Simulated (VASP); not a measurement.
# LiCd (Fd-3m) in VASP: settings compared

LiCd is run at these levels: PBEsol+D3(BJ), LDA, PBEsol; tasks: single point, relaxation of cell and atoms.

All numbers are computed with VASP 6.6.1; they aren't measurements. Logs are shortened: lines on timing, memory, paths and dates and some standing lists are left out, and cuts for length are marked.

### 1 The cell of the first run

It takes space group Fd-3m (No. 227, cubic). The conventional cell has a = 6.457 Å, b = 6.457 Å, c = 6.457 Å, α = 90.00°, β = 90.00°, γ = 90.00°. Within 3.7 Å of Li (site symmetry -43m) lie 4 Li at 2.80 Å and 10 Cd at 2.80 to 3.23 Å. Cd (site symmetry -43m) has 4 Cd at 2.80 Å and 10 Li at 2.80 to 3.23 Å within 3.7 Å.

### 2 Single point, PBEsol+D3(BJ)

The input, INCAR:

```
SYSTEM = LiCd
PREC = Accurate
ENCUT = 520
EDIFF = 1E-7
ISMEAR = -1
SIGMA = 0.05
LREAL = .False.
LASPH = .True.
NELM = 60
ALGO = Normal
ISIF = 2
LWAVE = .False.
LCHARG = .True.
GGA = PS
IVDW = 12
LELF = .True.
LVHAR = .True.
NBANDS = 23
```

The input, KPOINTS:

```
regular mesh
0
Gamma
  7 7 7
  0 0 0
```

The input, POSCAR:

```
LiCd
1.0
    0.0000000000      3.2285808395      3.2285808395
    3.2285808395      0.0000000000      3.2285808395
    3.2285808395      3.2285808395      0.0000000000
Li Cd
2 2
Direct
    0.2500000000      0.2500000000      0.2500000000
    0.0000000000      0.0000000000      0.0000000000
    0.7500000000      0.7500000000      0.7500000000
    0.5000000000      0.5000000000      0.5000000000
```

Potentials or basis: VASP PAW PBE potentials, release 64 (Li_sv, Cd).

On the command line:

```console
$ cat potpaw_PBE.64/Li_sv/POTCAR potpaw_PBE.64/Cd/POTCAR > POTCAR
$ mpirun -np 1 vasp_std > vasp.out
```

OUTCAR:

```text
SYSTEM = LiCd
   PREC = Accurate
   ENCUT = 520
   EDIFF = 1E-7
   ISMEAR = -1
   LREAL = .False.
   LASPH = .True.
   NELM = 60
   ISIF = 2
   GGA = PS
   IVDW = 12
 IVDW          = 12

 ion  position               nearest neighbor table
   1  0.250  0.250  0.250-   4 2.80   4 2.80   4 2.80   4 2.80
   2  0.000  0.000  0.000-   3 2.80   3 2.80   3 2.80   3 2.80
   3  0.750  0.750  0.750-   4 2.80   4 2.80   4 2.80   2 2.80   2 2.80   2 2.80   4 2.80   2 2.80

   4  0.500  0.500  0.500-   1 2.80   1 2.80   1 2.80   3 2.80   3 2.80   3 2.80   3 2.80   1 2.80

  LATTYP: Found a face centered cubic cell.
 ALAT       =     6.4571616790

  Lattice vectors:

 A1 = (   0.0000000000,   3.2285808395,   3.2285808395)
 A2 = (   3.2285808395,   0.0000000000,   3.2285808395)
 A3 = (   3.2285808395,   3.2285808395,   0.0000000000)

Analysis of symmetry for initial positions (statically):
=====================================================================
 Subroutine PRICEL returns:
 Original cell was already a primitive cell.

 Routine SETGRP: Setting up the symmetry group for a
 face centered cubic supercell.

 Subroutine GETGRP returns: Found 48 space group operations
 (whereof 24 operations were pure point group operations)
 out of a pool of 48 trial point group operations.

The static configuration has the point symmetry T_d .
 The point group associated with its full space group is O_h .

Analysis of symmetry for dynamics (positions and initial velocities):
=====================================================================
 Subroutine PRICEL returns:
 Original cell was already a primitive cell.

 Routine SETGRP: Setting up the symmetry group for a
 face centered cubic supercell.

 Subroutine GETGRP returns: Found 48 space group operations
 (whereof 24 operations were pure point group operations)
 out of a pool of 48 trial point group operations.

The dynamic configuration has the point symmetry T_d .
 The point group associated with its full space group is O_h .

 Subroutine INISYM returns: Found 48 space group operations
 (whereof 24 operations are pure point group operations),
 and found     1 'primitive' translations

----------------------------------------------------------------------------------------

                                     Primitive cell

  volume of cell :      67.3077

  direct lattice vectors                    reciprocal lattice vectors
     0.000000000  3.228580840  3.228580840    -0.154866805  0.154866805  0.154866805
     3.228580840  0.000000000  3.228580840     0.154866805 -0.154866805  0.154866805
     3.228580840  3.228580840  0.000000000     0.154866805  0.154866805 -0.154866805

  length of vectors
     4.565902810  4.565902810  4.565902810     0.268237175  0.268237175  0.268237175

  position of ions in fractional coordinates (direct lattice)
     0.250000000  0.250000000  0.250000000
     0.000000000  0.000000000  0.000000000
     0.750000000  0.750000000  0.750000000
     0.500000000  0.500000000  0.500000000

  ion indices of the primitive-cell ions
   primitive index   ion index
                 1           1
                 2           2
                 3           3
                 4           4

----------------------------------------------------------------------------------------

 KPOINTS: regular mesh

Automatic generation of k-mesh.
 Grid dimensions read from file:
 generate k-points for:    7    7    7

 Generating k-lattice:

  Cartesian coordinates                     Fractional coordinates (reciprocal lattice)
    -0.022123829  0.022123829  0.022123829     0.142857143  0.000000000  0.000000000
     0.022123829 -0.022123829  0.022123829     0.000000000  0.142857143  0.000000000
     0.022123829  0.022123829 -0.022123829     0.000000000  0.000000000  0.142857143

  Length of vectors
     0.038319596  0.038319596  0.038319596

  Shift w.r.t. Gamma in fractional coordinates (k-lattice)
     0.000000000  0.000000000  0.000000000

 Subroutine IBZKPT returns following result:
 ===========================================

 Found     20 irreducible k-points:

 Following reciprocal coordinates:
            Coordinates               Weight
  0.000000  0.000000  0.000000      1.000000
  0.142857  0.000000  0.000000      8.000000
  0.285714  0.000000  0.000000      8.000000
  0.428571  0.000000  0.000000      8.000000
  0.142857  0.142857  0.000000      6.000000
  0.285714  0.142857  0.000000     24.000000
[... 12 lines left out ...]
 -0.428571  0.428571  0.142857     24.000000
 -0.285714  0.428571  0.142857     24.000000
   k-points           NKPTS =     20   k-points in BZ     NKDIM =     20   number of bands    NBANDS=     23
   number of dos      NEDOS =    301   number of ions     NIONS =      4
   total plane-waves  NPLWV =  46656
   dimension x,y,z NGX =    36 NGY =   36 NGZ =   36
   dimension x,y,z NGXF=    72 NGYF=   72 NGZF=   72
   ions per type =               2   2
   NGX,Y,Z   is equivalent  to a cutoff of  13.11, 13.11, 13.11 a.u.
   NGXF,Y,Z  is equivalent  to a cutoff of  26.22, 26.22, 26.22 a.u.
 SYSTEM =  LiCd
   PREC   = accura    normal or accurate (medium, high low for compatibility)
   ISTART =      0    job   : 0-new  1-cont  2-samecut
   ICHARG =      2    charge: 1-file 2-atom 10-const
   ISPIN  =      1    spin polarized calculation?
   LNONCOLLINEAR =      F non collinear calculations
   LSORBIT =      F    spin-orbit coupling
   LASPH  =      T    aspherical Exc in radial PAW
   ENCUT  =  520.0 eV  38.22 Ry    6.18 a.u.   8.49  8.49  8.49*2*pi/ulx,y,z
   NELM   =     60;   NELMIN=  2; NELMDL= -5     # of ELM steps
   EDIFF  = 0.1E-06   stopping-criterion for ELM
   LREAL  =      F    real-space projection
   EDIFFG = 0.1E-05   stopping-criterion for IOM
   NSW    =      0    number of steps for IOM
   IBRION =     -1    ionic relax: 0-MD 1-quasi-New 2-CG
   NFREE  =      0    steps in history (QN), initial steepest desc. (CG)
   ISIF   =      2    stress and relaxation
   ISYM   =      2    0-nonsym 1-usesym 2-fastsym
   POTIM  = 0.5000    time-step for ionic-motion
   TEBEG  =    0.0;   TEEND  =   0.0 temperature during run
   PSTRESS=    0.0 pullay stress
   NELECT =      30.0000    total number of electrons
   NUPDOWN=      -1.0000    fix difference up-down
   EMIN   =  10.00;   EMAX   =-10.00  energy-range for DOS
   EFERMI =   0.00;   METHOD = LEGACY
   ISMEAR =    -1;   SIGMA  =   0.05  broadening in eV -4-tet -1-fermi 0-gaus
   EFERMI_NEDOS =   21; number of points for ismear=-14 and -15
   IALGO  =     38    algorithm
   IMIX   =      4    mixing-type and parameters
     AMIX     =   0.40;   BMIX     =  1.00
     AMIX_MAG =   1.60;   BMIX_MAG =  1.00
  volume/ion in A,a.u.               =      16.83       113.55
  Fermi-wavevector in a.u.,A,eV,Ry     =   1.250528  2.363156 21.277083  1.563821
  Thomas-Fermi vector in A             =   2.384518
   LORBIT       =      0    0 simple, 1 ext, 2 COOP (PROOUT), +10 PAW based schemes
   GGA     = PS    functional components
   LHFCALC =     F    Hartree Fock is set to
   AEXX    =    0.0000 exact exchange contribution
   IVDW    =    12    specifies the selected vdW correction
   LEPSILON=     F    determine dielectric tensor
   LRPA    =     F    only Hartree local field effects (RPA)
 non-spin polarized calculation
  energy-cutoff  :      520.00
  volume of cell :       67.31
 maximum number of plane-waves:      1837
 NGX is ok and might be reduce to    36
   NGX = 17   NGY = 17   NGZ = 17

 number of electron      29.9999976 magnetization

 Free energy of the ion-electron system (eV)
  ---------------------------------------------------
  ext. energy  EPLUGINS =         0.00000000
  ---------------------------------------------------
  free energy    TOTEN  =        -7.34400987 eV

  energy without entropy =       -7.32250334  energy(sigma->0) =       -7.33325660

 E-fermi :   2.4413     XC(G=0): -10.1612

 val. band max:        2.4288019824   @ k =  -0.2857   0.1429   0.0000
 cond. band min:       2.5127172055   @ k =  -0.1429   0.1429   0.0000
 fundamental gap:      0.0839152231
 Fermi energy:         2.4412840529

 k-point     1 :       0.0000    0.0000    0.0000
  band No.  band energies     occupation
      1     -43.0419      2.00000
      2     -43.0065      2.00000
      3      -6.7422      2.00000
      4      -6.7422      2.00000
      5      -6.7422      2.00000
      6      -6.7017      2.00000
[... 15 lines left out ...]
     22       7.9833      0.00000
     23       7.9833      0.00000

 k-point     2 :       0.1429    0.0000    0.0000
  band No.  band energies     occupation
      1     -43.0405      2.00000
      2     -43.0078      2.00000
      3      -6.8053      2.00000
      4      -6.8053      2.00000
      5      -6.7321      2.00000
      6      -6.6155      2.00000
[... 15 lines left out ...]
     22       7.9613      0.00000
     23       9.5930      0.00000

 k-point     3 :       0.2857    0.0000    0.0000
  band No.  band energies     occupation
      1     -43.0370      2.00000
      2     -43.0112      2.00000
      3      -6.8276      2.00000
      4      -6.8276      2.00000
      5      -6.7168      2.00000
      6      -6.5627      2.00000
[... 15 lines left out ...]
     22       9.1636      0.00000
     23      11.0081      0.00000
[... 391 lines left out ...]
 k-point    19 :      -0.4286    0.4286    0.1429
  band No.  band energies     occupation
      1     -43.0275      2.00000
      2     -43.0204      2.00000
      3      -6.8982      2.00000
      4      -6.8762      2.00000
      5      -6.6428      2.00000
      6      -6.5066      2.00000
[... 15 lines left out ...]
     22      12.9869      0.00000
     23      13.1784      0.00000

 k-point    20 :      -0.2857    0.4286    0.1429
  band No.  band energies     occupation
      1     -43.0265      2.00000
      2     -43.0215      2.00000
      3      -6.9259      2.00000
      4      -6.8906      2.00000
      5      -6.5922      2.00000
      6      -6.4182      2.00000
[... 15 lines left out ...]
     22      12.1093      0.00000
     23      12.8635      0.00000

------------------------ aborting loop because EDIFF is reached ----------------------------------------

 Edisp (eV)   -1.30464

 E8    (eV) :    -0.8611

  FORCE on cell =-STRESS in cart. coord.  units (eV):
  Direction    XX          YY          ZZ          XY          YZ          ZX
  --------------------------------------------------------------------------------------
  -------------------------------------------------------------------------------------
  Total       0.06962     0.06962     0.06962    -0.00000     0.00000    -0.00000
  in kB       1.65722     1.65722     1.65722    -0.00000     0.00000    -0.00000
  external pressure =        1.66 kB  Pullay stress =        0.00 kB

 VOLUME and BASIS-vectors are now :
 -----------------------------------------------------------------------------
  energy-cutoff  :      520.00
  volume of cell :       67.31
      direct lattice vectors                 reciprocal lattice vectors
     0.000000000  3.228580840  3.228580840    -0.154866805  0.154866805  0.154866805
     3.228580840  0.000000000  3.228580840     0.154866805 -0.154866805  0.154866805
     3.228580840  3.228580840  0.000000000     0.154866805  0.154866805 -0.154866805

 POSITION                                       TOTAL-FORCE (eV/Angst)
 -----------------------------------------------------------------------------------
      1.61429      1.61429      1.61429         0.000000      0.000000      0.000000
      0.00000      0.00000      0.00000         0.000000      0.000000     -0.000000
      4.84287      4.84287      4.84287        -0.000000     -0.000000     -0.000000
      3.22858      3.22858      3.22858         0.000000      0.000000      0.000000
 -----------------------------------------------------------------------------------
    total drift:                                0.000000      0.000000      0.000000

  FREE ENERGIE OF THE ION-ELECTRON SYSTEM (eV)
  ---------------------------------------------------
  free  energy   TOTEN  =        -8.6486529870 eV

  energy  without entropy=       -8.6271464634  energy(sigma->0) =       -8.63789973
```

Wall time 40 s (1 thread of Intel Xeon 8259CL, shared host); peak memory 0.22 GiB.

What came out:

```
Free energy                : -8.6487 eV
Band gap on the k mesh     : zero (bands 15 and 16 overlap by 4.62 eV)
Dispersion energy per atom : -0.326 eV
```

Caveat: the cutoff is under 1.25 times the usual one of these potentials, so pressure, stress and relaxed cells hold a basis-set (Pulay) error; the PAW data sets were made with another functional, which shifts forces and pressure a little.

### 3 Single point, LDA

This run uses another cell than the first one, of 16.99 Å³/atom.

The input, INCAR:

```
SYSTEM = LiCd
PREC = Accurate ; ENCUT = 520
EDIFF = 1E-6 ; ISMEAR = -1
SIGMA = 0.05 ; LREAL = .False.
LASPH = .True. ; NELM = 60
ALGO = Normal ; ISIF = 2
LWAVE = .False. ; LCHARG = .False.
NBANDS = 23
```

The input, KPOINTS:

```
Automatic mesh
0
Gamma
  7 7 7
  0 0 0
```

The input, POSCAR:

```
LiCd
1.0
    0.0000000000      3.2387703703      3.2387703703
    3.2387703703      0.0000000000      3.2387703703
    3.2387703703      3.2387703703      0.0000000000
Li Cd
2 2
Direct
    0.2500000000      0.2500000000      0.2500000000
    0.0000000000      0.0000000000      0.0000000000
    0.7500000000      0.7500000000      0.7500000000
    0.5000000000      0.5000000000      0.5000000000
```

Potentials or basis: VASP PAW LDA potentials, release 64 (Li_sv, Cd).

On the command line:

```console
$ cat potpaw_LDA.64/Li_sv/POTCAR potpaw_LDA.64/Cd/POTCAR > POTCAR
$ mpirun -np 1 vasp_std > vasp.out
```

It took 39 s on 1 thread of Intel Xeon 8259CL, shared host; peak memory 0.18 GiB.

The run converged. Its results:

```yaml
Free_energy: -8.3374 eV
Band_gap_on_the_k_mesh: zero (bands 15 and 16 overlap by 4.58 eV)
```

Levels at points of the mesh, in eV from the Fermi level:
```
           k point  band 13  band 14  band 15  band 16  band 17  band 18
(0.00, 0.00, 0.00)    -7.47     3.58     3.58     3.58     3.61     3.61
```

Caveat: the cutoff is under 1.25 times the usual one of these potentials, so pressure, stress and relaxed cells hold a basis-set (Pulay) error.

### 4 Single point, PBEsol

This run uses another cell than the first one, of 17.98 Å³/atom.

The input, INCAR:

```
  ALGO = Normal
  EDIFF = 1E-6
  ENCUT = 520
  GGA = PS
  ISIF = 2
  ISMEAR = -1
  LASPH = True
  LCHARG = False
  LREAL = False
  LWAVE = False
  NBANDS = 23
  NELM = 80
  PREC = Accurate
  SIGMA = 0.05
```

The input, KPOINTS:

```
k-points
0
Gamma
  7 7 7
```

The input, POSCAR:

```
LiCd
1.0
    0.0000000000      3.3007691041      3.3007691041
    3.3007691041      0.0000000000      3.3007691041
    3.3007691041      3.3007691041      0.0000000000
Li Cd
2 2
Direct
    0.2500000000      0.2500000000      0.2500000000
    0.0000000000      0.0000000000      0.0000000000
    0.7500000000      0.7500000000      0.7500000000
    0.5000000000      0.5000000000      0.5000000000
```

Potentials or basis: VASP PAW PBE potentials, release 64 (Li_sv, Cd).

On the command line:

```console
$ cat potpaw_PBE.64/Li_sv/POTCAR potpaw_PBE.64/Cd/POTCAR > POTCAR
$ mpirun -np 1 vasp_std > vasp.out
```

Run time: 54 s. Hardware: 1 thread of Intel Xeon 8259CL, shared host; peak memory 0.21 GiB.

Results (log left out):

| Item | Value |
| --- | --- |
| Free energy | -7.3935 eV |
| Band gap on the k mesh | zero (bands 15 and 16 overlap by 4.39 eV) |

Levels at points of the mesh, in eV from the Fermi level:
| k point | band 12 | band 13 | band 14 | band 15 | band 16 | band 17 | band 18 | band 19 |
| --- | --- | --- | --- | --- | --- | --- | --- | --- |
| (0.00, 0.00, 0.00) | -8.07 | -7.21 | 3.43 | 3.43 | 3.43 | 3.48 | 3.48 | 3.48 |

Caveat: the cutoff is under 1.25 times the usual one of these potentials, so pressure, stress and relaxed cells hold a basis-set (Pulay) error; the PAW data sets were made with another functional, which shifts forces and pressure a little.

[end of part 1 of 3]
